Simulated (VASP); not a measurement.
# SiO2 (P3_221) in VASP: further runs

The runs below take SiO2 through single point, with HSE06.

Everything below comes from runs of VASP 6.6.1. Logs are shortened: lines on timing, memory, paths and dates and some standing lists are left out, and cuts for length are marked.

## (1) The cell of the first run

It takes space group P3_221 (No. 154, trigonal). Conventional cell: a = 5.021 Å, b = 5.021 Å, c = 5.509 Å, α = 90.00°, β = 90.00°, γ = 120.00°. Within 2.2 Å of Si (site symmetry 2) lie 4 O at 1.63 Å. O (site symmetry 1) has 2 Si at 1.63 Å within 2.2 Å.

## (2) Single point, HSE06

POSCAR reads:

```
SiO2
1.0
    5.0208190889     -0.0000000007      0.0000000000
   -2.5104095400      4.3481568813      0.0000000000
    0.0000000000      0.0000000000     11.0185485200
Si O
6 12
Direct
    0.0000000000      0.4764750000      0.1666666667
    0.5235250000      0.5235250000      0.0000000000
    0.4764750000      0.0000000000      0.3333333333
    0.0000000000      0.4764750000      0.6666666667
    0.5235250000      0.5235250000      0.5000000000
    0.4764750000      0.0000000000      0.8333333333
    0.1585800000      0.7441370000      0.2694251667
    0.5855570000      0.8414200000      0.4360918333
    0.2558630000      0.4144430000      0.1027585000
    0.4144430000      0.2558630000      0.3972415000
    0.8414200000      0.5855570000      0.0639081667
    0.7441370000      0.1585800000      0.2305748333
    0.1585800000      0.7441370000      0.7694251667
    0.5855570000      0.8414200000      0.9360918333
    0.2558630000      0.4144430000      0.6027585000
    0.4144430000      0.2558630000      0.8972415000
    0.8414200000      0.5855570000      0.5639081667
    0.7441370000      0.1585800000      0.7305748333
```

INCAR.step1 reads:

```
SYSTEM = SiO2
  PREC = Accurate
  ENCUT = 520
  EDIFF = 1E-5
  ISMEAR = -1
  SIGMA = 0.01
  LREAL = Auto
  LASPH = .TRUE.
  NELM = 60
  ALGO = Normal
  ISIF = 2
  LWAVE = .TRUE.
  LCHARG = .FALSE.
  GGA = PE
  NBANDS = 63
  LUSENCCL = .FALSE.
```

INCAR.step2 reads:

```
SYSTEM = SiO2
  PREC = Accurate
  ENCUT = 520
  EDIFF = 1E-6
  ISMEAR = -1
  SIGMA = 0.01
  LREAL = Auto
  LASPH = .TRUE.
  NELM = 60
  ALGO = Normal
  ISIF = 2
  LWAVE = .FALSE.
  LCHARG = .FALSE.
  GGA = PE
  LHFCALC = .TRUE.
  HFSCREEN = 0.2079
  PRECFOCK = Fast
  ISTART = 1
  NBANDS = 63
  LUSENCCL = .FALSE.
```

KPOINTS reads:

```
Automatic mesh
0
G
  2 2 1
  0 0 0
```

Potentials or basis: VASP PAW PBE potentials, release 64 (Si, O).

Started as:

```sh
$ cat potpaw_PBE.64/Si/POTCAR potpaw_PBE.64/O/POTCAR > POTCAR
$ cp INCAR.step1 INCAR
$ mpirun -np 1 vasp_std > vasp.out
$ cp INCAR.step2 INCAR
$ mpirun -np 1 vasp_std > vasp.out
```

OUTCAR:

```text
SYSTEM = SiO2
   PREC = Accurate
   ENCUT = 520
   EDIFF = 1E-6
   ISMEAR = -1
   LREAL = Auto
   LASPH = .TRUE.
   NELM = 60
   ISIF = 2
   GGA = PE
   LHFCALC = .TRUE.
   HFSCREEN = 0.2079
   PRECFOCK = Fast
   ISTART = 1

 ion  position               nearest neighbor table
   1  0.000  0.476  0.167-   9 1.63  12 1.63  11 1.63   7 1.63   2 3.12   2 3.12   3 3.12   3 3.12

   2  0.524  0.524  0.000-  14 1.63  11 1.63  16 1.63   9 1.63   6 3.12   1 3.12   6 3.12   1 3.12

   3  0.476  0.000  0.333-  10 1.63   7 1.63   8 1.63  12 1.63   5 3.12   5 3.12   1 3.12   1 3.12
[... 26 lines left out ...]
 A1 = (   5.0208190889,  -0.0000000007,   0.0000000000)
 A2 = (  -2.5104095400,   4.3481568813,   0.0000000000)
 A3 = (   0.0000000000,   0.0000000000,  11.0185485200)

Analysis of symmetry for initial positions (statically):
=====================================================================
 Subroutine PRICEL returns following result:

  LATTYP: Found a hexagonal cell.
 ALAT       =     5.0208190889
 C/A-ratio  =     1.0972859532

  Lattice vectors:

 A1 = (   5.0208190889,  -0.0000000007,   0.0000000000)
 A2 = (  -2.5104095400,   4.3481568813,   0.0000000000)
 A3 = (   0.0000000000,   0.0000000000,   5.5092742600)

   2 primitive cells build up your supercell.

 Routine SETGRP: Setting up the symmetry group for a
 hexagonal supercell.

 Subroutine GETGRP returns: Found  6 space group operations
 (whereof  2 operations were pure point group operations)
 out of a pool of 24 trial point group operations.

The static configuration has the point symmetry C_2 .
 The point group associated with its full space group is D_3 .

Analysis of symmetry for dynamics (positions and initial velocities):
=====================================================================
 Subroutine PRICEL returns following result:

  LATTYP: Found a hexagonal cell.
 ALAT       =     5.0208190889
 C/A-ratio  =     1.0972859532

  Lattice vectors:

 A1 = (   5.0208190889,  -0.0000000007,   0.0000000000)
 A2 = (  -2.5104095400,   4.3481568813,   0.0000000000)
 A3 = (   0.0000000000,   0.0000000000,   5.5092742600)

   2 primitive cells build up your supercell.

[... 113 lines left out ...]
   EFERMI =   0.00;   METHOD = LEGACY
   ISMEAR =    -1;   SIGMA  =   0.01  broadening in eV -4-tet -1-fermi 0-gaus
   EFERMI_NEDOS =   21; number of points for ismear=-14 and -15
   IALGO  =     38    algorithm
   IMIX   =      1    mixing-type and parameters
     AMIX     =   0.40;   BMIX     =  1.00
     AMIX_MAG =   1.60;   BMIX_MAG =  1.00
  volume/ion in A,a.u.               =      13.36        90.18
  Fermi-wavevector in a.u.,A,eV,Ry     =   1.205306  2.277697 19.766023  1.452762
  Thomas-Fermi vector in A             =   2.341006
   LORBIT       =      0    0 simple, 1 ext, 2 COOP (PROOUT), +10 PAW based schemes
   GGA     = PE    functional components
   LHFCALC =     T    Hartree Fock is set to
   PRECFOCK=fast      Normal, Fast or Accurate (Low or Medium for compatibility)
   ENCUT4O =  -1.0   cutoff for four orbital integrals eV
   NKREDX  =     1    reduce k-point grid by
   NKREDY  =     1    reduce k-point grid by
   NKREDZ  =     1    reduce k-point grid by
   AEXX    =    0.2500 exact exchange contribution
   HFSCREEN=    0.2079 screening length (either q_TF or 0.3 A-1)
   HFSCREENC=   0.2079 screening length for correlation (either q_TF or 0.3 A-1)
   ENCUTFOCK=  -1.0 apply spherical cutoff to Coloumb kernel
   IVDW    =     0    specifies the selected vdW correction
   LEPSILON=     F    determine dielectric tensor
   LRPA    =     F    only Hartree local field effects (RPA)
 non-spin polarized calculation
  energy-cutoff  :      520.00
  volume of cell :      240.55
 maximum number of plane-waves:      6509
 NGX is ok and might be reduce to    40
  NGX = 20; NGY = 20; NGZ = 48

 number of electron      95.9999988 magnetization

 Free energy of the ion-electron system (eV)
  ---------------------------------------------------
  ext. energy  EPLUGINS =         0.00000000
  ---------------------------------------------------
  free energy    TOTEN  =      -174.88354213 eV

  energy without entropy =     -174.88354213  energy(sigma->0) =     -174.88354213

 E-fermi :  -0.4145     XC(G=0):  -7.3620

 val. band max:       -0.7245414099   @ k =   0.5000   0.0000   0.0000
 cond. band min:       6.8067222316   @ k =   0.0000   0.0000   0.0000
 fundamental gap:      7.5312636414
 Fermi energy:        -0.4144718202

 k-point     1 :       0.0000    0.0000    0.0000
  band No.  band energies     occupation
      1     -21.5022      2.00000
      2     -21.0422      2.00000
      3     -21.0422      2.00000
      4     -19.9859      2.00000
      5     -19.9858      2.00000
      6     -19.3605      2.00000
[... 52 lines left out ...]
     59      11.6796      0.00000
     60      11.7593      0.00000

 k-point     2 :       0.5000    0.0000    0.0000
  band No.  band energies     occupation
      1     -21.0229      2.00000
      2     -20.9692      2.00000
      3     -20.5512      2.00000
      4     -20.5258      2.00000
      5     -20.0491      2.00000
      6     -19.9499      2.00000
[... 52 lines left out ...]
     59      11.5427      0.00000
     60      11.5562      0.00000
 [bands above 60 left out]

------------------------ aborting loop because EDIFF is reached ----------------------------------------

  FORCE on cell =-STRESS in cart. coord.  units (eV):
  Direction    XX          YY          ZZ          XY          YZ          ZX
  --------------------------------------------------------------------------------------
  -------------------------------------------------------------------------------------
  Total       -8.1088208     -8.1088208     -7.9205271     -0.0000000      0.0000000      0.0000000
  in kB      -54.0087493    -54.0087493    -52.7546204     -0.0000000      0.0000000      0.0000000
  external PRESSURE =     -53.5907063 kB  Pullay stress =       0.0000000 kB

 VOLUME and BASIS-vectors are now :
 -----------------------------------------------------------------------------
  energy-cutoff  :      520.00
  volume of cell :      240.55
      direct lattice vectors                 reciprocal lattice vectors
     5.020819089 -0.000000001  0.000000000     0.199170690  0.114991251 -0.000000000
    -2.510409540  4.348156881  0.000000000     0.000000000  0.229982502 -0.000000000
     0.000000000  0.000000000 11.018548520    -0.000000000 -0.000000000  0.090756055

 POSITION                                       TOTAL-FORCE (eV/Angst)
 -----------------------------------------------------------------------------------
     -1.19615      2.07179      1.83642         0.011248     -0.019483      0.000000
      1.31426      2.27637      0.00000         0.011248      0.019483      0.000000
      2.39229     -0.00000      3.67285        -0.022497      0.000000      0.000000
     -1.19615      2.07179      7.34570         0.011248     -0.019483      0.000000
      1.31426      2.27637      5.50927         0.011248      0.019483      0.000000
      2.39229     -0.00000      9.18212        -0.022497      0.000000      0.000000
[... 10 lines left out ...]
      2.75463      2.54609      6.21345        -0.125960     -0.282934      0.149445
      3.33808      0.68953      8.04987        -0.182048      0.250552      0.149445
 -----------------------------------------------------------------------------------
    total drift:                                0.000039      0.000228     -0.000008

  FREE ENERGIE OF THE ION-ELECTRON SYSTEM (eV)
  ---------------------------------------------------
  free  energy   TOTEN  =      -174.8835421332 eV

  energy  without entropy=     -174.8835421332  energy(sigma->0) =     -174.88354213
```

Run time: 66 s. Hardware: 1 × NVIDIA H100 80GB with 1 thread of Intel Xeon Platinum 8481C at 2.70GHz (Sapphire Rapids), shared host; peak memory 1.3 GiB.

Results:

```
Free energy            : -174.8835 eV
Pressure               : -5.4 GPa
Largest force          : 0.344 eV/Å
Band gap on the k mesh : 7.53 eV
```

Forces in eV/Å, atoms in the order of the input:
```
Si   0.011 -0.019  0.000
Si   0.011  0.019  0.000
Si  -0.022  0.000  0.000
Si   0.011 -0.019  0.000
Si   0.011  0.019  0.000
Si  -0.022  0.000  0.000
O    0.308 -0.032 -0.149
O   -0.182 -0.251 -0.149
O   -0.126  0.283 -0.149
O    0.308  0.032  0.149
O   -0.126 -0.283  0.149
O   -0.182  0.251  0.149
O    0.308 -0.032 -0.149
O   -0.182 -0.251 -0.149
O   -0.126  0.283 -0.149
O    0.308  0.032  0.149
O   -0.126 -0.283  0.149
O   -0.182  0.251  0.149
```

Caveat: the k points lie up to 0.72 Å⁻¹ apart; the PAW data sets were made with another functional, which shifts forces and pressure a little. A k mesh can miss the band edges.

## (3) Single point, HSE06

POSCAR reads:

```
SiO2
1.0
   10.0416381777     -0.0000000013      0.0000000000
   -5.0208190800      8.6963137626      0.0000000000
    0.0000000000      0.0000000000     11.0185485200
Si O
24 48
Direct
    0.0000000000      0.2382375000      0.1666666667
    0.2617625000      0.2617625000      0.0000000000
    0.2382375000      0.0000000000      0.3333333333
    0.0000000000      0.2382375000      0.6666666667
    0.2617625000      0.2617625000      0.5000000000
    0.2382375000      0.0000000000      0.8333333333
    0.0000000000      0.7382375000      0.1666666667
    0.2617625000      0.7617625000      0.0000000000
    0.2382375000      0.5000000000      0.3333333333
    0.0000000000      0.7382375000      0.6666666667
    0.2617625000      0.7617625000      0.5000000000
    0.2382375000      0.5000000000      0.8333333333
    0.5000000000      0.2382375000      0.1666666667
    0.7617625000      0.2617625000      0.0000000000
    0.7382375000      0.0000000000      0.3333333333
    0.5000000000      0.2382375000      0.6666666667
    0.7617625000      0.2617625000      0.5000000000
    0.7382375000      0.0000000000      0.8333333333
    0.5000000000      0.7382375000      0.1666666667
    0.7617625000      0.7617625000      0.0000000000
    0.7382375000      0.5000000000      0.3333333333
    0.5000000000      0.7382375000      0.6666666667
    0.7617625000      0.7617625000      0.5000000000
    0.7382375000      0.5000000000      0.8333333333
    0.0792900000      0.3720685000      0.2694251667
    0.2927785000      0.4207100000      0.4360918333
    0.1279315000      0.2072215000      0.1027585000
    0.2072215000      0.1279315000      0.3972415000
    0.4207100000      0.2927785000      0.0639081667
    0.3720685000      0.0792900000      0.2305748333
    0.0792900000      0.3720685000      0.7694251667
    0.2927785000      0.4207100000      0.9360918333
    0.1279315000      0.2072215000      0.6027585000
    0.2072215000      0.1279315000      0.8972415000
    0.4207100000      0.2927785000      0.5639081667
    0.3720685000      0.0792900000      0.7305748333
    0.0792900000      0.8720685000      0.2694251667
    0.2927785000      0.9207100000      0.4360918333
    0.1279315000      0.7072215000      0.1027585000
    0.2072215000      0.6279315000      0.3972415000
    0.4207100000      0.7927785000      0.0639081667
    0.3720685000      0.5792900000      0.2305748333
    0.0792900000      0.8720685000      0.7694251667
    0.2927785000      0.9207100000      0.9360918333
    0.1279315000      0.7072215000      0.6027585000
    0.2072215000      0.6279315000      0.8972415000
    0.4207100000      0.7927785000      0.5639081667
    0.3720685000      0.5792900000      0.7305748333
    0.5792900000      0.3720685000      0.2694251667
    0.7927785000      0.4207100000      0.4360918333
    0.6279315000      0.2072215000      0.1027585000
    0.7072215000      0.1279315000      0.3972415000
    0.9207100000      0.2927785000      0.0639081667
    0.8720685000      0.0792900000      0.2305748333
    0.5792900000      0.3720685000      0.7694251667
    0.7927785000      0.4207100000      0.9360918333
    0.6279315000      0.2072215000      0.6027585000
    0.7072215000      0.1279315000      0.8972415000
    0.9207100000      0.2927785000      0.5639081667
    0.8720685000      0.0792900000      0.7305748333
    0.5792900000      0.8720685000      0.2694251667
    0.7927785000      0.9207100000      0.4360918333
    0.6279315000      0.7072215000      0.1027585000
    0.7072215000      0.6279315000      0.3972415000
    0.9207100000      0.7927785000      0.0639081667
    0.8720685000      0.5792900000      0.2305748333
    0.5792900000      0.8720685000      0.7694251667
    0.7927785000      0.9207100000      0.9360918333
    0.6279315000      0.7072215000      0.6027585000
    0.7072215000      0.6279315000      0.8972415000
    0.9207100000      0.7927785000      0.5639081667
    0.8720685000      0.5792900000      0.7305748333
```

INCAR.step1 reads:

```
SYSTEM = SiO2
ALGO = Normal ; EDIFF = 1E-5
ENCUT = 520 ; GGA = PE
ISIF = 2 ; ISMEAR = -1
LASPH = .TRUE. ; LREAL = Auto
LUSENCCL = .FALSE. ; LWAVE = .TRUE.
NBANDS = 234 ; NELM = 80
PREC = Accurate ; SIGMA = 0.01
```

INCAR.step2 reads:

```
SYSTEM = SiO2
ALGO = Normal ; EDIFF = 1E-7
ENCUT = 520 ; GGA = PE
HFSCREEN = 0.2079 ; ISIF = 2
ISMEAR = -1 ; ISTART = 1
LASPH = .TRUE. ; LCHARG = .TRUE.
LELF = .TRUE. ; LHFCALC = .TRUE.
LREAL = Auto ; LUSENCCL = .FALSE.
LVHAR = .TRUE. ; LWAVE = .FALSE.
NBANDS = 234 ; NELM = 80
PREC = Accurate ; PRECFOCK = Fast
SIGMA = 0.01
```

KPOINTS reads:

```
k-points
0
G
  1 1 1
  0 0 0
```

Potentials or basis: VASP PAW PBE potentials, release 64 (Si, O).

Started as:

```sh
$ cat potpaw_PBE.64/Si/POTCAR potpaw_PBE.64/O/POTCAR > POTCAR
$ cp INCAR.step1 INCAR
$ mpirun -np 1 vasp_gam > vasp.out
$ cp INCAR.step2 INCAR
$ mpirun -np 1 vasp_gam > vasp.out
```

It took 6.3 min on 1 × NVIDIA H100 80GB with 1 thread of Intel Xeon Platinum 8481C at 2.70GHz (Sapphire Rapids), shared host; peak memory 1.6 GiB.

Results (log left out):

- Free energy: -699.5530 eV
- Pressure: -5.3 GPa
- Largest force: 0.347 eV/Å
- Band gap on the k mesh: 7.53 eV

Forces on the atoms (eV/Å):
```
Si   0.011 -0.019  0.000
Si   0.011  0.019  0.000
Si  -0.022  0.000  0.000
Si   0.011 -0.019  0.000
Si   0.011  0.019  0.000
Si  -0.022  0.000  0.000
Si   0.011 -0.019  0.000
Si   0.011  0.019  0.000
Si  -0.022  0.000  0.000
Si   0.011 -0.019  0.000
Si   0.011  0.019  0.000
Si  -0.022  0.000  0.000
Si   0.011 -0.019  0.000
Si   0.011  0.019  0.000
Si  -0.022  0.000  0.000
Si   0.011 -0.019  0.000
Si   0.011  0.019  0.000
Si  -0.022  0.000  0.000
Si   0.011 -0.019  0.000
Si   0.011  0.019  0.000
Si  -0.022  0.000  0.000
Si   0.011 -0.019  0.000
Si   0.011  0.019  0.000
Si  -0.022  0.000  0.000
O    0.308 -0.033 -0.157
O   -0.182 -0.250 -0.157
O   -0.126  0.283 -0.157
O    0.308  0.033  0.157
O   -0.126 -0.283  0.157
O   -0.182  0.250  0.157
O    0.308 -0.033 -0.157
O   -0.182 -0.250 -0.157
O   -0.126  0.283 -0.157
O    0.308  0.033  0.157
O   -0.126 -0.283  0.157
O   -0.182  0.250  0.157
O    0.308 -0.033 -0.157
O   -0.182 -0.250 -0.157
O   -0.126  0.283 -0.157
O    0.308  0.033  0.157
O   -0.126 -0.283  0.157
O   -0.182  0.250  0.157
O    0.308 -0.033 -0.157
O   -0.182 -0.250 -0.157
O   -0.126  0.283 -0.157
O    0.308  0.033  0.157
O   -0.126 -0.283  0.157
O   -0.182  0.250  0.157
O    0.308 -0.033 -0.157
O   -0.182 -0.250 -0.157
O   -0.126  0.283 -0.157
O    0.308  0.033  0.157
O   -0.126 -0.283  0.157
O   -0.182  0.250  0.157
O    0.308 -0.033 -0.157
O   -0.182 -0.250 -0.157
O   -0.126  0.283 -0.157
O    0.308  0.033  0.157
O   -0.126 -0.283  0.157
O   -0.182  0.250  0.157
O    0.308 -0.033 -0.157
O   -0.182 -0.250 -0.157
O   -0.126  0.283 -0.157
O    0.308  0.033  0.157
O   -0.126 -0.283  0.157
O   -0.182  0.250  0.157
O    0.308 -0.033 -0.157
O   -0.182 -0.250 -0.157
O   -0.126  0.283 -0.157
O    0.308  0.033  0.157
O   -0.126 -0.283  0.157
O   -0.182  0.250  0.157
```

Stress tensor (GPa, compression positive):
```
-5.39  0.00  0.00
 0.00 -5.39  0.00
 0.00  0.00 -5.25
```

Levels at points of the mesh, in eV from the valence-band top:
```csv
k point,band 188,band 189,band 190,band 191,band 192,band 193,band 194,band 195,band 196,band 197
"(0.00, 0.00, 0.00)",-0.12,-0.12,0.00,0.00,0.00,7.53,9.50,9.50,9.80,9.80
```

Caveat: the k points lie up to 0.72 Å⁻¹ apart; the PAW data sets were made with another functional, which shifts forces and pressure a little. A k mesh can miss the band edges.
